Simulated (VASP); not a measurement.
# BiRh (P6_3/mmc) in VASP: electric field gradients with r2SCAN

Aim: the electric field gradients of BiRh with r2SCAN.

All numbers are computed with VASP 6.6.1; they aren't measurements. Logs are shortened: lines on timing, memory, paths and dates and some standing lists are left out, and cuts for length are marked.

### Step 1. The cell of the first run

Symmetry: P6_3/mmc, No. 194, hexagonal system. The conventional cell has a = 4.134 Å, b = 4.134 Å, c = 5.687 Å, α = 90.00°, β = 90.00°, γ = 120.00°. Within 3.8 Å of Bi (site symmetry -6m2) lie 6 Rh at 2.78 Å and 6 Bi at 3.71 Å. Within 3.7 Å of Rh (site symmetry -3m) lie 6 Bi at 2.78 Å and 2 Rh at 2.84 Å.

### Step 2. Electric field gradients, r2SCAN

Input file POSCAR:

```
BiRh
1.0
    4.1341687974      0.0000000000      0.0000000000
   -2.0670843987      3.5802952021      0.0000000000
    0.0000000000      0.0000000000      5.6869545600
Bi Rh
2 2
Direct
    0.3333333333      0.6666666667      0.2500000000
    0.6666666667      0.3333333333      0.7500000000
    0.0000000000      0.0000000000      0.5000000000
    0.0000000000      0.0000000000      0.0000000000
```

Input file INCAR.step1:

```
  PREC = Accurate
  ENCUT = 520
  ISMEAR = -1
  SIGMA = 0.08
  LREAL = F
  LASPH = T
  NELM = 100
  NBANDS = 38
  GGA = PE
  ALGO = Normal
  EDIFF = 1E-4
  LWAVE = T
  LCHARG = F
```

Input file INCAR.step2:

```
  PREC = Accurate
  ENCUT = 520
  EDIFF = 1E-8
  ISMEAR = -1
  SIGMA = 0.08
  LREAL = F
  LASPH = T
  NELM = 100
  ALGO = Normal
  ISIF = 2
  LWAVE = F
  LCHARG = F
  METAGGA = R2SCAN
  LMIXTAU = T
  LEFG = T
  NBANDS = 38
  ISTART = 1
```

Input file KPOINTS:

```
Automatic mesh
0
Gamma
  11 11 7
```

Potentials or basis: VASP PAW PBE potentials, release 64 (Bi_d, Rh_pv).

On the command line:

```
> cat potpaw_PBE.64/Bi_d/POTCAR potpaw_PBE.64/Rh_pv/POTCAR > POTCAR
> cp INCAR.step1 INCAR
> mpirun -np 1 vasp_std > vasp.out
> cp INCAR.step2 INCAR
> mpirun -np 1 vasp_std > vasp.out
```

OUTCAR:

```text
PREC = Accurate
   ENCUT = 520
   EDIFF = 1E-8
   ISMEAR = -1
   LREAL = F
   LASPH = T
   NELM = 100
   ISIF = 2
   METAGGA = R2SCAN
   ISTART = 1

 ion  position               nearest neighbor table
   1  0.333  0.667  0.250-   3 2.78   4 2.78   3 2.78   4 2.78   3 2.78   4 2.78   2 3.71   2 3.71
                             2 3.71   2 3.71   2 3.71   2 3.71
   2  0.667  0.333  0.750-   3 2.78   4 2.78   3 2.78   4 2.78   3 2.78   4 2.78   1 3.71   1 3.71
                             1 3.71   1 3.71   1 3.71   1 3.71
   3  0.000  0.000  0.500-   1 2.78   2 2.78   2 2.78   1 2.78   2 2.78   1 2.78   4 2.84   4 2.84

   4  0.000  0.000  0.000-   1 2.78   2 2.78   2 2.78   1 2.78   2 2.78   1 2.78   3 2.84   3 2.84

  LATTYP: Found a hexagonal cell.
 ALAT       =     4.1341687974
 C/A-ratio  =     1.3755980558

  Lattice vectors:

 A1 = (   4.1341687974,   0.0000000000,   0.0000000000)
 A2 = (  -2.0670843987,   3.5802952021,   0.0000000000)
 A3 = (   0.0000000000,   0.0000000000,   5.6869545600)

Analysis of symmetry for initial positions (statically):
=====================================================================
 Subroutine PRICEL returns:
 Original cell was already a primitive cell.

 Routine SETGRP: Setting up the symmetry group for a
 hexagonal supercell.

 Subroutine GETGRP returns: Found 24 space group operations
 (whereof 12 operations were pure point group operations)
 out of a pool of 24 trial point group operations.

The static configuration has the point symmetry D_3d.
 The point group associated with its full space group is D_6h.

Analysis of symmetry for dynamics (positions and initial velocities):
=====================================================================
 Subroutine PRICEL returns:
 Original cell was already a primitive cell.

 Routine SETGRP: Setting up the symmetry group for a
 hexagonal supercell.

 Subroutine GETGRP returns: Found 24 space group operations
 (whereof 12 operations were pure point group operations)
 out of a pool of 24 trial point group operations.

The dynamic configuration has the point symmetry D_3d.
 The point group associated with its full space group is D_6h.

 Subroutine INISYM returns: Found 24 space group operations
 (whereof 12 operations are pure point group operations),
 and found     1 'primitive' translations

----------------------------------------------------------------------------------------

                                     Primitive cell

  volume of cell :      84.1757

  direct lattice vectors                    reciprocal lattice vectors
     4.134168797  0.000000000  0.000000000     0.241886592  0.139653289  0.000000000
    -2.067084399  3.580295202  0.000000000     0.000000000  0.279306578  0.000000000
     0.000000000  0.000000000  5.686954560     0.000000000  0.000000000  0.175841039

  length of vectors
     4.134168797  4.134168797  5.686954560     0.279306578  0.279306578  0.175841039

  position of ions in fractional coordinates (direct lattice)
     0.333333333  0.666666667  0.250000000
     0.666666667  0.333333333  0.750000000
     0.000000000  0.000000000  0.500000000
     0.000000000  0.000000000  0.000000000

  ion indices of the primitive-cell ions
   primitive index   ion index
                 1           1
                 2           2
                 3           3
                 4           4

----------------------------------------------------------------------------------------

 KPOINTS: Automatic mesh

Automatic generation of k-mesh.
 Grid dimensions read from file:
 generate k-points for:   11   11    7

 Generating k-lattice:

  Cartesian coordinates                     Fractional coordinates (reciprocal lattice)
     0.021989690  0.012695754  0.000000000     0.090909091 -0.000000000  0.000000000
     0.000000000  0.025391507  0.000000000     0.000000000  0.090909091  0.000000000
     0.000000000  0.000000000  0.025120148     0.000000000  0.000000000  0.142857143

  Length of vectors
     0.025391507  0.025391507  0.025120148

  Shift w.r.t. Gamma in fractional coordinates (k-lattice)
     0.000000000  0.000000000  0.000000000

 Subroutine IBZKPT returns following result:
 ===========================================

 Found     64 irreducible k-points:

 Following reciprocal coordinates:
            Coordinates               Weight
  0.000000  0.000000  0.000000      1.000000
  0.090909 -0.000000  0.000000      6.000000
  0.181818  0.000000  0.000000      6.000000
  0.272727  0.000000  0.000000      6.000000
  0.363636 -0.000000  0.000000      6.000000
  0.454545  0.000000  0.000000      6.000000
[... 16 lines left out ...]
  0.090909  0.090909  0.142857     12.000000
  0.181818  0.090909  0.142857     24.000000
 [... further k-points ...]
   k-points           NKPTS =     64   k-points in BZ     NKDIM =     64   number of bands    NBANDS=     38
   number of dos      NEDOS =    301   number of ions     NIONS =      4
   total plane-waves  NPLWV =  43008
   dimension x,y,z NGX =    32 NGY =   32 NGZ =   42
   dimension x,y,z NGXF=    64 NGYF=   64 NGZF=   84
   ions per type =               2   2
   NGX,Y,Z   is equivalent  to a cutoff of  12.87, 12.87, 12.28 a.u.
   NGXF,Y,Z  is equivalent  to a cutoff of  25.74, 25.74, 24.56 a.u.
 SYSTEM =  unknown system
   PREC   = accura    normal or accurate (medium, high low for compatibility)
   ISTART =      1    job   : 0-new  1-cont  2-samecut
   ICHARG =      0    charge: 1-file 2-atom 10-const
   ISPIN  =      1    spin polarized calculation?
   LNONCOLLINEAR =      F non collinear calculations
   LSORBIT =      F    spin-orbit coupling
   LASPH  =      T    aspherical Exc in radial PAW
   ENCUT  =  520.0 eV  38.22 Ry    6.18 a.u.   7.69  7.69 10.57*2*pi/ulx,y,z
   NELM   =    100;   NELMIN=  2; NELMDL=  0     # of ELM steps
   EDIFF  = 0.1E-07   stopping-criterion for ELM
   LREAL  =      F    real-space projection
   EDIFFG = 0.1E-06   stopping-criterion for IOM
   NSW    =      0    number of steps for IOM
   IBRION =     -1    ionic relax: 0-MD 1-quasi-New 2-CG
   NFREE  =      0    steps in history (QN), initial steepest desc. (CG)
   ISIF   =      2    stress and relaxation
   ISYM   =      2    0-nonsym 1-usesym 2-fastsym
   POTIM  = 0.5000    time-step for ionic-motion
   TEBEG  =    0.0;   TEEND  =   0.0 temperature during run
   PSTRESS=    0.0 pullay stress
   NELECT =      60.0000    total number of electrons
   NUPDOWN=      -1.0000    fix difference up-down
   EMIN   =  10.00;   EMAX   =-10.00  energy-range for DOS
   EFERMI =   0.00;   METHOD = LEGACY
   ISMEAR =    -1;   SIGMA  =   0.08  broadening in eV -4-tet -1-fermi 0-gaus
   EFERMI_NEDOS =   21; number of points for ismear=-14 and -15
   IALGO  =     38    algorithm
   IMIX   =      4    mixing-type and parameters
     AMIX     =   0.40;   BMIX     =  1.00
     AMIX_MAG =   1.60;   BMIX_MAG =  1.00
  volume/ion in A,a.u.               =      21.04       142.01
  Fermi-wavevector in a.u.,A,eV,Ry     =   1.462389  2.763515 29.097178  2.138582
  Thomas-Fermi vector in A             =   2.578608
   LORBIT       =      0    0 simple, 1 ext, 2 COOP (PROOUT), +10 PAW based schemes
   METAGGA = R2SCAN    functional components
   LHFCALC =     F    Hartree Fock is set to
   AEXX    =    0.0000 exact exchange contribution
   IVDW    =     0    specifies the selected vdW correction
   LEPSILON=     F    determine dielectric tensor
   LRPA    =     F    only Hartree local field effects (RPA)
 non-spin polarized calculation
  energy-cutoff  :      520.00
  volume of cell :       84.18
 maximum number of plane-waves:      2308
 NGX is ok and might be reduce to    32
   NGX = 15   NGY = 15   NGZ = 21

 number of electron      59.9999992 magnetization

 Free energy of the ion-electron system (eV)
  ---------------------------------------------------
  ext. energy  EPLUGINS =         0.00000000
  ---------------------------------------------------
  free energy    TOTEN  =      -166.03521605 eV

  energy without entropy =     -165.98766493  energy(sigma->0) =     -166.01144049

 E-fermi :   9.5684     XC(G=0): -12.6356

 val. band max:        9.5192142683   @ k =   0.3636  -0.0000   0.0000
 cond. band min:       9.5713657364   @ k =   0.2727   0.2727   0.0000
 fundamental gap:      0.0521514680
 Fermi energy:         9.5684481847

 k-point     1 :       0.0000    0.0000    0.0000
  band No.  band energies     occupation
      1     -38.0226      2.00000
      2     -37.8223      2.00000
      3     -37.8223      2.00000
      4     -37.7966      2.00000
      5     -37.7966      2.00000
      6     -37.7746      2.00000
[... 30 lines left out ...]
     37      16.6775      0.00000
     38      16.6775      0.00000

 k-point     2 :       0.0909   -0.0000    0.0000
  band No.  band energies     occupation
      1     -38.0225      2.00000
      2     -37.8227      2.00000
      3     -37.8224      2.00000
      4     -37.7968      2.00000
      5     -37.7967      2.00000
      6     -37.7746      2.00000
[... 30 lines left out ...]
     37      16.6401      0.00000
     38      17.1435      0.00000

 k-point     3 :       0.1818    0.0000    0.0000
  band No.  band energies     occupation
      1     -38.0223      2.00000
      2     -37.8238      2.00000
      3     -37.8225      2.00000
      4     -37.7976      2.00000
      5     -37.7970      2.00000
      6     -37.7746      2.00000
[... 30 lines left out ...]
     37      17.3109      0.00000
[... 781 lines left out ...]
 k-point    23 :       0.0909    0.0909    0.1429
  band No.  band energies     occupation
      1     -38.0103      2.00000
      2     -37.8222      2.00000
      3     -37.8213      2.00000
      4     -37.7986      2.00000
      5     -37.7982      2.00000
      6     -37.7870      2.00000
[... 30 lines left out ...]
     37      16.9255      0.00000
     38      17.1451      0.00000

 k-point    24 :       0.1818    0.0909    0.1429
  band No.  band energies     occupation
      1     -38.0100      2.00000
      2     -37.8233      2.00000
      3     -37.8215      2.00000
      4     -37.7995      2.00000
      5     -37.7986      2.00000
      6     -37.7871      2.00000
[... 30 lines left out ...]
     37      16.9204      0.00000
     38      17.6491      0.00000

 [... further k-points ...]

------------------------ aborting loop because EDIFF is reached ----------------------------------------

  FORCE on cell =-STRESS in cart. coord.  units (eV):
  Direction    XX          YY          ZZ          XY          YZ          ZX
  --------------------------------------------------------------------------------------
  -------------------------------------------------------------------------------------
  Total        0.1877912      0.1877912      0.2505611      0.0000000      0.0000000      0.0000000
  in kB        3.5743668      3.5743668      4.7691103      0.0000000      0.0000000      0.0000000
  external PRESSURE =       3.9726146 kB  Pullay stress =       0.0000000 kB

 VOLUME and BASIS-vectors are now :
 -----------------------------------------------------------------------------
  energy-cutoff  :      520.00
  volume of cell :       84.18
      direct lattice vectors                 reciprocal lattice vectors
     4.134168797  0.000000000  0.000000000     0.241886592  0.139653289  0.000000000
    -2.067084399  3.580295202  0.000000000     0.000000000  0.279306578  0.000000000
     0.000000000  0.000000000  5.686954560     0.000000000  0.000000000  0.175841039

 POSITION                                       TOTAL-FORCE (eV/Angst)
 -----------------------------------------------------------------------------------
     -0.00000      2.38686      1.42174        -0.000000      0.000000      0.000000
      2.06708      1.19343      4.26522         0.000000      0.000000      0.000000
      0.00000      0.00000      2.84348        -0.000000      0.000000      0.000000
      0.00000      0.00000      0.00000        -0.000000      0.000000      0.000000
 -----------------------------------------------------------------------------------
    total drift:                               -0.000000      0.000000      0.000000

  FREE ENERGIE OF THE ION-ELECTRON SYSTEM (eV)
  ---------------------------------------------------
  free  energy   TOTEN  =      -166.0352160507 eV

  energy  without entropy=     -165.9876649318  energy(sigma->0) =     -166.01144049

 Electric field gradients (V/A^2)
---------------------------------------------------------------------
 ion       V_xx      V_yy      V_zz      V_xy      V_xz      V_yz
---------------------------------------------------------------------
   1     -91.720   -91.721   183.441    -0.001    -0.000     0.000
   2     -91.720   -91.721   183.441    -0.001     0.000    -0.000
   3      25.358    25.359   -50.717     0.001     0.000    -0.000
   4      25.358    25.359   -50.717     0.001    -0.000     0.000
---------------------------------------------------------------------

 Electric field gradients after diagonalization (V/A^2)
 (convention: |V_zz| > |V_xx| > |V_yy|)
----------------------------------------------------------------------
 ion       V_xx      V_yy      V_zz     asymmetry (V_yy - V_xx)/ V_zz
----------------------------------------------------------------------
   1     -91.722   -91.719   183.441       0.000
   2     -91.722   -91.719   183.441       0.000
   3      25.360    25.358   -50.717       0.000
   4      25.360    25.358   -50.717       0.000
----------------------------------------------------------------------

           NMR quadrupolar parameters

 Cq : quadrupolar parameter    Cq=e*Q*V_zz/h
 eta: asymmetry parameters     (V_yy - V_xx)/ V_zz
 Q  : nuclear electric quadrupole moment in mb (millibarn)
----------------------------------------------------------------------
 ion       Cq(MHz)       eta       Q (mb)
----------------------------------------------------------------------
   1       0.444       0.000       1.000
   2       0.444       0.000       1.000
   3      -0.123       0.000       1.000
   4      -0.123       0.000       1.000
----------------------------------------------------------------------
```

Wall time 24 min (1 thread of AMD EPYC 7R43 (Zen 3), shared host); peak memory 0.29 GiB.

What came out:

- Free energy: -166.0352 eV
- Pressure: 0.4 GPa
- Band gap on the k mesh: zero (bands 30 and 31 overlap by 2.62 eV)
- Largest electric field gradient by atom: Bi +183.4; Rh -50.7 V/Å²

Electric field gradients, principal values (V/Å²):
```csv
atom,least,middle,greatest (by size)
1 Bi,-91.719,-91.722,183.441
2 Bi,-91.719,-91.722,183.441
3 Rh,25.358,25.360,-50.717
4 Rh,25.358,25.360,-50.717
```

Caveat: without QUAD_EFG the Cq values of the log hold for a quadrupole moment of 1 mb, not for the nuclei; the PAW data sets were made with another functional, which shifts forces and pressure a little; spin-orbit coupling is left out, which moves the levels of the heavy elements.
